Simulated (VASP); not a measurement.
# Gap, carriers and strain in KI

The runs below take KI at its given cell and follow the band edges through several levels. The start is a computed cell from the Materials Project.

Calculated with VASP 6.6.1; LDA; plane waves and PAW (K_sv, I), in the first sound run; inputs show where later runs differ.

**1. The structure**

The structure is cubic, space group Pm-3m (No. 221). The conventional cell has a = 4.291 Å, b = 4.291 Å, c = 4.291 Å, α = 90.00°, β = 90.00°, γ = 90.00°. Nearest to K lie 8 I at 3.72 Å. I has 8 K at 3.72 Å nearest. Farther neighbours and most contacts between anions are not listed.

**2. Relaxation of the atoms**

The cell is kept as given; the atoms are relaxed first, so that no residual force shifts the band edges.

The input, INCAR:

```
SYSTEM = KI
PREC = Accurate
ENCUT = 400
EDIFF = 1E-06
NELM = 100
ISMEAR = 0
SIGMA = 0.02
LREAL = .FALSE.
ALGO = Normal
GGA = CA
NBANDS = 14
LORBIT = 11
LWAVE = .FALSE.
LCHARG = .FALSE.
KPAR = 4
IBRION = 2
NSW = 40
ISIF = 2
EDIFFG = -0.005
```

The input, POSCAR:

```
KI
1.0
    4.2911970000      0.0000000000      0.0000000000
    0.0000000000      4.2911970000      0.0000000000
    0.0000000000      0.0000000000      4.2911970000
K I
1 1
Direct
    0.0000000000      0.0000000000      0.0000000000
    0.5000000000      0.5000000000      0.5000000000
```

The input, KPOINTS:

```
Automatic mesh
0
Gamma
6 6 6
0 0 0
```

PAW data sets: K_sv and I (LDA family, release 64).

On the command line:

```sh
mpirun -np 4 vasp_std
```

The program printed:

```text
[banner, memory and clock lines left out]
running    4 mpi-ranks, on    1 nodes
 distrk:  each k-point on    1 cores,    4 groups
 distr:  one band on    1 cores,    1 groups

 POSCAR found type information on POSCAR K I
 POSCAR found :  2 types and       2 ions
 LDA part: xc-table for (Slater(with rela. corr.)+CA(PZ))
 , standard interpolation
 POSCAR, INCAR and KPOINTS ok, starting setup
 FFT: planning ... GRIDC
 FFT: planning ... GRID_SOFT
 FFT: planning ... GRID
 WAVECAR not read
 entering main loop
       N       E                     dE             d eps       ncg     rms          rms(c)
DAV:   1     0.804162060277E+02    0.80416E+02   -0.56605E+03   560   0.799E+02
DAV:   2    -0.158320559642E+01   -0.81999E+02   -0.77077E+02   718   0.221E+02
DAV:   3    -0.600068366929E+01   -0.44175E+01   -0.44029E+01   798   0.432E+01
DAV:   4    -0.616886976921E+01   -0.16819E+00   -0.16814E+00   848   0.860E+00
DAV:   5    -0.617087242430E+01   -0.20027E-02   -0.20026E-02   804   0.919E-01    0.285E+00
DAV:   6    -0.607691921130E+01    0.93953E-01   -0.62385E-02   662   0.198E+00    0.206E+00
DAV:   7    -0.605103454528E+01    0.25885E-01   -0.71801E-02   712   0.170E+00    0.794E-01
DAV:   8    -0.605063271400E+01    0.40183E-03   -0.13608E-02   646   0.908E-01    0.209E-01
DAV:   9    -0.605055548968E+01    0.77224E-04   -0.81457E-04   776   0.199E-01    0.853E-02
DAV:  10    -0.605052722180E+01    0.28268E-04   -0.15496E-04   712   0.901E-02    0.349E-02
DAV:  11    -0.605052451108E+01    0.27107E-05   -0.15591E-05   752   0.216E-02    0.127E-02
DAV:  12    -0.605052475706E+01   -0.24598E-06   -0.10241E-06   534   0.619E-03
   1 F= -.60505248E+01 E0= -.60505248E+01  d E =-.605052E+01
 curvature:   0.00 expect dE= 0.000E+00 dE for cont linesearch  0.000E+00
 trial: gam= 0.00000 g(F)=  0.000E+00 g(S)=  0.000E+00 ort = 0.000E+00 (trialstep = 0.100E+01)
 search vector abs. value=  0.100E-09
 reached required accuracy - stopping structural energy minimisation
```

The job ended after 3.8 s (4 MPI ranks of Intel Xeon Platinum 8488C (Sapphire Rapids), shared host; peak memory 0.54 GiB).

The logs omit lines about the potential files and the build; timing stands in the text.

Parts of OUTCAR (step 2):

```text
ion  position               nearest neighbor table
   1  0.000  0.000  0.000-
   2  0.500  0.500  0.500-

  LATTYP: Found a simple cubic cell.
 ALAT       =     4.2911970000

 Subroutine GETGRP returns: Found 48 space group operations
 (whereof 48 operations were pure point group operations)

The static configuration has the point symmetry O_h .

 Found     20 irreducible k-points:

   k-points           NKPTS =     20   k-points in BZ     NKDIM =     20   number of bands    NBANDS=     14

   dimension x,y,z NGX =    28 NGY =   28 NGZ =   28
   dimension x,y,z NGXF=    56 NGYF=   56 NGZF=   56

   ENCUT  =  400.0 eV  29.40 Ry    5.42 a.u.   7.00  7.00  7.00*2*pi/ulx,y,z

   NELECT =      16.0000    total number of electrons

 k-points in reciprocal lattice and weights: Automatic mesh
   0.00000000  0.00000000  0.00000000       0.005
   0.16666667  0.00000000  0.00000000       0.028
   0.33333333  0.00000000  0.00000000       0.028
   0.50000000  0.00000000  0.00000000       0.014
   0.16666667  0.16666667  0.00000000       0.056
   0.33333333  0.16666667  0.00000000       0.111
   0.50000000  0.16666667  0.00000000       0.056
   0.33333333  0.33333333  0.00000000       0.056
   0.50000000  0.33333333  0.00000000       0.056
[...]
0.50000000  0.50000000  0.33333333       0.028
   0.50000000  0.50000000  0.50000000       0.005

 average (electrostatic) potential at core
       1 -35.3058       2 -94.1727

 E-fermi :   0.8765

 k-point     1 :       0.0000    0.0000    0.0000
  band No.  band energies     occupation
    ...
      4     -12.0044      2.00000
      5     -10.5503      2.00000
      6       0.3067      2.00000
      7       0.3067      2.00000
      8       0.3067      2.00000
      9       3.6737      0.00000
     10       5.2232      0.00000
     11       5.2232      0.00000
     12       8.9223      0.00000
     13       8.9223      0.00000
    ...

 k-point     2 :       0.1667    0.0000    0.0000
  band No.  band energies     occupation
    ...
      4     -12.0013      2.00000
      5     -10.4682      2.00000
      6      -0.3690      2.00000
      7       0.3246      2.00000
      8       0.3246      2.00000
      9       4.2747      0.00000
     10       5.4205      0.00000
     11       5.8898      0.00000
     12       8.8273      0.00000
     13       8.8273      0.00000
    ...

 k-point     3 :       0.3333    0.0000    0.0000
  band No.  band energies     occupation
    ...
      4     -11.9951      2.00000
      5     -10.3083      2.00000
      6      -1.3086      2.00000
      7       0.3605      2.00000
      8       0.3605      2.00000
      9       5.2477      0.00000
     10       5.9899      0.00000
     11       7.1488      0.00000
     12       8.5660      0.00000
     13       8.8090      0.00000
    ...

  Total       -0.8273352     -0.8273352     -0.8273352     -0.0000000      0.0000000     -0.0000000
  in kB      -16.7747762    -16.7747762    -16.7747762     -0.0000000      0.0000000     -0.0000000
  external PRESSURE =     -16.7747762 kB  Pullay stress =       0.0000000 kB

  energy-cutoff  :      400.00
  volume of cell :       79.02
      direct lattice vectors                 reciprocal lattice vectors
     4.291197000  0.000000000  0.000000000     0.233035211  0.000000000  0.000000000
     0.000000000  4.291197000  0.000000000     0.000000000  0.233035211  0.000000000
     0.000000000  0.000000000  4.291197000     0.000000000  0.000000000  0.233035211

 POSITION                                       TOTAL-FORCE (eV/Angst)
 -----------------------------------------------------------------------------------
      0.00000      0.00000      0.00000         0.000000      0.000000      0.000000
      2.14560      2.14560      2.14560         0.000000      0.000000      0.000000
 -----------------------------------------------------------------------------------
    total drift:                               -0.000000      0.000000      0.000000

  FREE ENERGIE OF THE ION-ELECTRON SYSTEM (eV)
  ---------------------------------------------------
  free  energy   TOTEN  =        -6.0505247571 eV

  energy  without entropy=       -6.0505247571  energy(sigma->0) =       -6.05052476

 reached required accuracy - stopping structural energy minimisation

 total charge
# of ion       s       p       d       tot
------------------------------------------
    1        1.954   5.552   0.021   7.527
    2        1.502   2.823   0.003   4.328
--------------------------------------------------
tot          3.456   8.375   0.024  11.855

[... 3 further parts left out ...]
```

The gap is read on the k-mesh alone, so it is an upper bound where the band edges lie off the mesh. The run keeps the 48 symmetry operations of its start, so it cannot find a distortion of lower symmetry.

The forces vanish from the start, and no atom moves.

Numbers from this step:

| Quantity | Value |
| --- | --- |
| SCF cycles | 12 |
| electrons | 16 |
| bands | 14 |
| irreducible k-points | 20 |
| symmetry operations | 48 |
| free energy (TOTEN) | -6.051 eV |
| Fermi energy | 0.8765 eV |
| pressure | -1.677 GPa |
| metallic | no |
| valence top at k | 0.5, 0.5, 0 |
| conduction bottom at k | 0, 0, 0 |
| least direct gap at k | 0, 0, 0 |
| gap on the k-mesh | 2.997 eV |
| least direct gap on the k-mesh | 3.367 eV |

**3. Bands on a dense mesh**

A dense even mesh and a path are solved together, since either alone can miss a band edge.

Changes to INCAR since step 2:

```diff
@@ -10,3 +10,3 @@
 GGA = CA
-NBANDS = 14
+NBANDS = 20
 LORBIT = 11
@@ -15,5 +15,2 @@
 KPAR = 4
-IBRION = 2
-NSW = 40
 ISIF = 2
-EDIFFG = -0.005
```

POSCAR is that of step 2.

The input, KPOINTS:

```
Automatic mesh
0
Gamma
10 10 10
0 0 0
```

The input, KPOINTS_OPT:

```
Line mode
24
Line-mode
Reciprocal
  0.00000000   0.00000000   0.00000000 GAMMA
  0.00000000   0.50000000   0.00000000 X

  0.00000000   0.50000000   0.00000000 X
  0.50000000   0.50000000   0.00000000 M

  0.50000000   0.50000000   0.00000000 M
  0.00000000   0.00000000   0.00000000 GAMMA

  0.00000000   0.00000000   0.00000000 GAMMA
  0.50000000   0.50000000   0.50000000 R

  0.50000000   0.50000000   0.50000000 R
  0.00000000   0.50000000   0.00000000 X

  0.50000000   0.50000000   0.00000000 M
  0.50000000   0.50000000   0.50000000 R
```

On the command line:

```sh
mpirun -np 4 vasp_std
```

The program printed:

```text
[... set-up lines as in an earlier step ...]
 entering main loop
       N       E                     dE             d eps       ncg     rms          rms(c)
DAV:   1     0.781646789713E+02    0.78165E+02   -0.54145E+03  2248   0.563E+02
DAV:   2    -0.189502732269E+01   -0.80060E+02   -0.75455E+02  2888   0.170E+02
DAV:   3    -0.600618361973E+01   -0.41112E+01   -0.40893E+01  2888   0.308E+01
DAV:   4    -0.616951791664E+01   -0.16333E+00   -0.16314E+00  3412   0.578E+00
DAV:   5    -0.617117817070E+01   -0.16603E-02   -0.16602E-02  2852   0.617E-01    0.285E+00
DAV:   6    -0.607747347530E+01    0.93705E-01   -0.36204E-02  2640   0.138E+00    0.208E+00
DAV:   7    -0.605170862355E+01    0.25765E-01   -0.44329E-02  2892   0.117E+00    0.758E-01
DAV:   8    -0.605103486783E+01    0.67376E-03   -0.91724E-03  2692   0.574E-01    0.192E-01
DAV:   9    -0.605102118397E+01    0.13684E-04   -0.35368E-04  3180   0.114E-01    0.634E-02
DAV:  10    -0.605099358384E+01    0.27600E-04   -0.76445E-05  2748   0.522E-02    0.214E-02
DAV:  11    -0.605099547735E+01   -0.18935E-05   -0.98024E-06  2672   0.143E-02    0.141E-02
DAV:  12    -0.605099582941E+01   -0.35206E-06   -0.14988E-06  2648   0.517E-03
   1 F= -.60509958E+01 E0= -.60509958E+01  d E =-.504362E-19
 Start KPOINTS_OPT (optional k-point list driver)
k-point batch [1-56\144]
       N       E                     dE             ncg
DAV:   1    -0.361663846232E+04   -0.19853E+05     2240
DAV:   2    -0.821113629014E+04   -0.45945E+04     2848
DAV:   3    -0.844885844281E+04   -0.23772E+03     3040
DAV:   4    -0.845934055691E+04   -0.10482E+02     3240
DAV:   5    -0.845944129501E+04   -0.10074E+00     3012
DAV:   6    -0.845944389462E+04   -0.25996E-02     3220
DAV:   7    -0.845944391759E+04   -0.22973E-04     3008
DAV:   8    -0.845944391805E+04   -0.45207E-06     2012
[...]
k-point batch [113-144\144]
       N       E                     dE             ncg
DAV:   1     0.884159146127E+04   -0.16186E+05     1280
DAV:   2     0.635292819316E+04   -0.24887E+04     1740
DAV:   3     0.622554753062E+04   -0.12738E+03     1652
DAV:   4     0.622030434057E+04   -0.52432E+01     1920
DAV:   5     0.622025787233E+04   -0.46468E-01     1668
DAV:   6     0.622025672677E+04   -0.11456E-02     1932
DAV:   7     0.622025671851E+04   -0.82575E-05     1672
DAV:   8     0.622025671835E+04   -0.16019E-06     1288
```

Elapsed: 16 s, on 4 MPI ranks; peak memory 0.79 GiB; 62 s of CPU time.

From OUTCAR (step 3):

```text
The static configuration has the point symmetry O_h .

 Found     56 irreducible k-points:

   k-points           NKPTS =     56   k-points in BZ     NKDIM =     56   number of bands    NBANDS=     20

   NELECT =      16.0000    total number of electrons

 E-fermi :   0.7935

 k-point     1 :       0.0000    0.0000    0.0000
  band No.  band energies     occupation
    ...
      4     -12.0046      2.00000
      5     -10.5505      2.00000
      6       0.3063      2.00000
      7       0.3063      2.00000
      8       0.3063      2.00000
      9       3.6738      0.00000
     10       5.2231      0.00000
     11       5.2231      0.00000
     12       8.9222      0.00000
     13       8.9222      0.00000
    ...

 k-point     2 :       0.1000    0.0000    0.0000
  band No.  band energies     occupation
    ...
      4     -12.0034      2.00000
      5     -10.5189      2.00000
      6       0.0184      2.00000
      7       0.3131      2.00000
      8       0.3131      2.00000
      9       3.9332      0.00000
     10       5.2944      0.00000
     11       5.4724      0.00000
     12       8.8804      0.00000
     13       8.8804      0.00000
    ...

  Total       -0.8361191     -0.8361191     -0.8361191      0.0000000     -0.0000000      0.0000000
  in kB      -16.9528747    -16.9528747    -16.9528747      0.0000000     -0.0000000      0.0000000
  external PRESSURE =     -16.9528747 kB  Pullay stress =       0.0000000 kB

  FREE ENERGIE OF THE ION-ELECTRON SYSTEM (eV)
  ---------------------------------------------------
  free  energy   TOTEN  =        -6.0509958294 eV

  energy  without entropy=       -6.0509958294  energy(sigma->0) =       -6.05099583

[... 8 parts as in an earlier step ...]

[... 6 further parts left out ...]
```

This step gave:

- bands: 20
- irreducible k-points: 56
- Fermi energy: 0.7935 eV
- pressure: -1.695 GPa
- least gap on mesh and path: 2.997 eV
- least direct gap on mesh and path: 3.367 eV

Electronic bands along the path, in eV, zero at the valence-band top; v1 is the highest filled band, c1 the lowest empty one:

```tsv
point	v3	v2	v1	c1	c2	c3	c4
Γ	-0.37	-0.37	-0.37	3.00	4.55	4.55	8.25
0.48 of the way	-1.49	-0.34	-0.34	4.01	4.95	5.79	8.11
X	-2.36	-0.30	-0.30	5.22	5.92	6.77	6.93
0.48 of the way	-2.10	-1.07	-0.17	4.80	5.54	6.96	7.21
M	-1.75	-1.75	0.00	3.65	5.48	6.63	6.63
0.48 of the way	-1.54	-1.23	-0.24	4.82	5.25	6.61	7.24
Γ	-0.37	-0.37	-0.37	3.00	4.55	4.55	8.25
0.52 of the way	-1.34	-1.19	-1.19	5.51	5.92	5.92	6.75
R	-1.70	-1.70	-1.70	5.41	5.41	5.41	8.67
0.52 of the way	-1.93	-1.05	-0.96	5.01	5.54	6.46	6.95
X	-2.36	-0.30	-0.30	5.22	5.92	6.77	6.93
jump to M	-1.75	-1.75	0.00	3.65	5.48	6.63	6.63
0.52 of the way	-1.72	-1.72	-1.03	4.40	5.87	5.87	7.32
R	-1.70	-1.70	-1.70	5.41	5.41	5.41	8.67
```

Of the projections kept (K, I), the largest for each band there; the rest of the weight can lie on other orbitals:

```tsv
point	v3	v2	v1	c1	c2	c3	c4
Γ	I 0.98	I 0.98	I 0.98	I 0.60	K 0.76	K 0.76	K 0.91
X	I 0.96	I 0.99	I 0.99	I 0.58	K 1.00	I 0.61	I 1.00
M	I 0.95	I 0.95	I 1.00	K 0.73	K 0.64	K 0.82	K 0.82
Γ	I 0.98	I 0.98	I 0.98	I 0.60	K 0.76	K 0.76	K 0.91
R	I 0.98	I 0.98	I 0.98	K 0.58	K 0.58	K 0.58	K 0.76
X	I 0.96	I 0.99	I 0.99	I 0.58	K 1.00	I 0.61	I 1.00
```

At this level the gap is 3.00 eV. At -1.7 GPa the cell is away from the equilibrium volume of this level: left free, it would shrink.

**4. Effective masses**

Masses follow from the curvature at each edge; two step lengths test the parabola and the numerical noise.

The input, INCAR:

```
SYSTEM = KI
PREC = Accurate
ENCUT = 400
EDIFF = 1E-08
NELM = 100
ISMEAR = 0
SIGMA = 0.02
LREAL = .FALSE.
ALGO = Normal
GGA = CA
NBANDS = 14
LORBIT = 11
LWAVE = .FALSE.
LCHARG = .FALSE.
KPAR = 4
```

POSCAR is that of step 3.

The input, KPOINTS:

```
Automatic mesh
0
Gamma
6 6 6
0 0 0
```

The input, KPOINTS_OPT:

```
points round the band edges
26
Reciprocal
  0.5000000000   0.5000000000   0.0000000000 1
  0.0000000000   0.0000000000   0.0000000000 1
  0.4945362783   0.5000000000   0.0000000000 1
  0.5054637217   0.5000000000   0.0000000000 1
  0.5000000000   0.4945362783   0.0000000000 1
  0.5000000000   0.5054637217   0.0000000000 1
  0.5000000000   0.5000000000  -0.0054637217 1
  0.5000000000   0.5000000000   0.0054637217 1
  0.4795110436   0.5000000000   0.0000000000 1
  0.5204889564   0.5000000000   0.0000000000 1
  0.5000000000   0.4795110436   0.0000000000 1
  0.5000000000   0.5204889564   0.0000000000 1
  0.5000000000   0.5000000000  -0.0204889564 1
  0.5000000000   0.5000000000   0.0204889564 1
 -0.0054637217   0.0000000000   0.0000000000 1
  0.0054637217   0.0000000000   0.0000000000 1
  0.0000000000  -0.0054637217   0.0000000000 1
  0.0000000000   0.0054637217   0.0000000000 1
  0.0000000000   0.0000000000  -0.0054637217 1
  0.0000000000   0.0000000000   0.0054637217 1
 -0.0204889564   0.0000000000   0.0000000000 1
  0.0204889564   0.0000000000   0.0000000000 1
  0.0000000000  -0.0204889564   0.0000000000 1
  0.0000000000   0.0204889564   0.0000000000 1
  0.0000000000   0.0000000000  -0.0204889564 1
  0.0000000000   0.0000000000   0.0204889564 1
```

On the command line:

```sh
mpirun -np 4 vasp_std
```

The program printed:

```text
[... set-up lines as in an earlier step ...]
 entering main loop
       N       E                     dE             d eps       ncg     rms          rms(c)
[... 11 cycles as in an earlier step ...]
DAV:  12    -0.605052476649E+01   -0.25540E-06   -0.11185E-06   692   0.619E-03    0.275E-02
DAV:  13    -0.605052462829E+01    0.13819E-06   -0.47542E-07   662   0.395E-03    0.417E-03
DAV:  14    -0.605052462433E+01    0.39618E-08   -0.26238E-08   776   0.110E-03
   1 F= -.60505246E+01 E0= -.60505246E+01  d E =-.868247E-47
 Start KPOINTS_OPT (optional k-point list driver)
k-point batch [1-20\26]
       N       E                     dE             ncg
DAV:   1    -0.134533655496E+04   -0.72958E+04      560
DAV:   2    -0.292347477408E+04   -0.15781E+04      698
DAV:   3    -0.301181542612E+04   -0.88341E+02      762
DAV:   4    -0.301530751794E+04   -0.34921E+01      858
DAV:   5    -0.301535249959E+04   -0.44982E-01      768
DAV:   6    -0.301535428645E+04   -0.17869E-02      828
DAV:   7    -0.301535430123E+04   -0.14787E-04      796
DAV:   8    -0.301535430166E+04   -0.42575E-06      836
DAV:   9    -0.301535430167E+04   -0.72678E-08      630
k-point batch [21-26\26]
       N       E                     dE             ncg
DAV:   1     0.340142954220E+04   -0.53424E+03      168
DAV:   2     0.291811559012E+04   -0.48331E+03      216
DAV:   3     0.289264477662E+04   -0.25471E+02      230
DAV:   4     0.289155207200E+04   -0.10927E+01      254
DAV:   5     0.289154229109E+04   -0.97809E-02      236
DAV:   6     0.289154200103E+04   -0.29006E-03      256
DAV:   7     0.289154199869E+04   -0.23425E-05      224
DAV:   8     0.289154199861E+04   -0.79932E-07      244
DAV:   9     0.289154199860E+04   -0.14279E-08      180
```

The job ended after 4.8 s (4 MPI ranks; peak memory 0.59 GiB).

Parts of OUTCAR (step 4):

```text
The static configuration has the point symmetry O_h .

 Found     20 irreducible k-points:

   NELECT =      16.0000    total number of electrons

 E-fermi :   0.8765

 k-point     1 :       0.0000    0.0000    0.0000
  band No.  band energies     occupation
    ...
      4     -12.0048      2.00000
      5     -10.5503      2.00000
      6       0.3065      2.00000
      7       0.3065      2.00000
      8       0.3065      2.00000
      9       3.6739      0.00000
     10       5.2233      0.00000
     11       5.2233      0.00000
     12       8.9221      0.00000
     13       8.9221      0.00000
    ...

 k-point     2 :       0.1667    0.0000    0.0000
  band No.  band energies     occupation
    ...
      4     -12.0017      2.00000
      5     -10.4682      2.00000
      6      -0.3691      2.00000
      7       0.3245      2.00000
      8       0.3245      2.00000
      9       4.2749      0.00000
     10       5.4206      0.00000
     11       5.8898      0.00000
     12       8.8270      0.00000
     13       8.8270      0.00000
    ...

  Total       -0.8283292     -0.8283292     -0.8283292      0.0000000      0.0000000     -0.0000000
  in kB      -16.7949290    -16.7949290    -16.7949290      0.0000000      0.0000000     -0.0000000
  external PRESSURE =     -16.7949290 kB  Pullay stress =       0.0000000 kB

  FREE ENERGIE OF THE ION-ELECTRON SYSTEM (eV)
  ---------------------------------------------------
  free  energy   TOTEN  =        -6.0505246243 eV

  energy  without entropy=       -6.0505246243  energy(sigma->0) =       -6.05052462

[... 10 parts as in an earlier step ...]

[... 5 further parts left out ...]
```

This step gave:

* SCF cycles: 14
* bands: 14
* irreducible k-points: 20
* Fermi energy: 0.8765 eV
* pressure: -1.679 GPa

Central differences; holes have negative curvature. Effective masses along the Cartesian axes:

```tsv
edge	band from the gap	direction	step (Å⁻¹)	mass (electron masses)
VBM	-1	x	0.008	-2.509
VBM	-1	y	0.008	-2.509
VBM	-1	z	0.008	-0.3402
VBM	-1	x	0.03	-2.5
VBM	-1	y	0.03	-2.5
VBM	-1	z	0.03	-0.3412
CBM	1	x	0.008	0.2852
CBM	1	y	0.008	0.2852
CBM	1	z	0.008	0.2852
CBM	1	x	0.03	0.2768
CBM	1	y	0.03	0.2768
CBM	1	z	0.03	0.2768
```

The run ends at a pressure of -1.68 GPa.

(Part 1 of 6 ends here.)

[Lines on the potential files, build, host, timing and source positions are cut from VASP's logs without a mark.]

[Logs are printed without paths, hosts, clocks, repeated set-up lines and the standing remarks that a program may print on its own settings, such as how far it seeks lower states.]

[Hosts, paths, dates, database ids (printed as entryN), source tags and the programs' standing remarks are cut or masked in the printed files.]

[In band tables of VASP the shares of atoms and orbitals are scaled to a sum of 1 inside the atoms' spheres.]
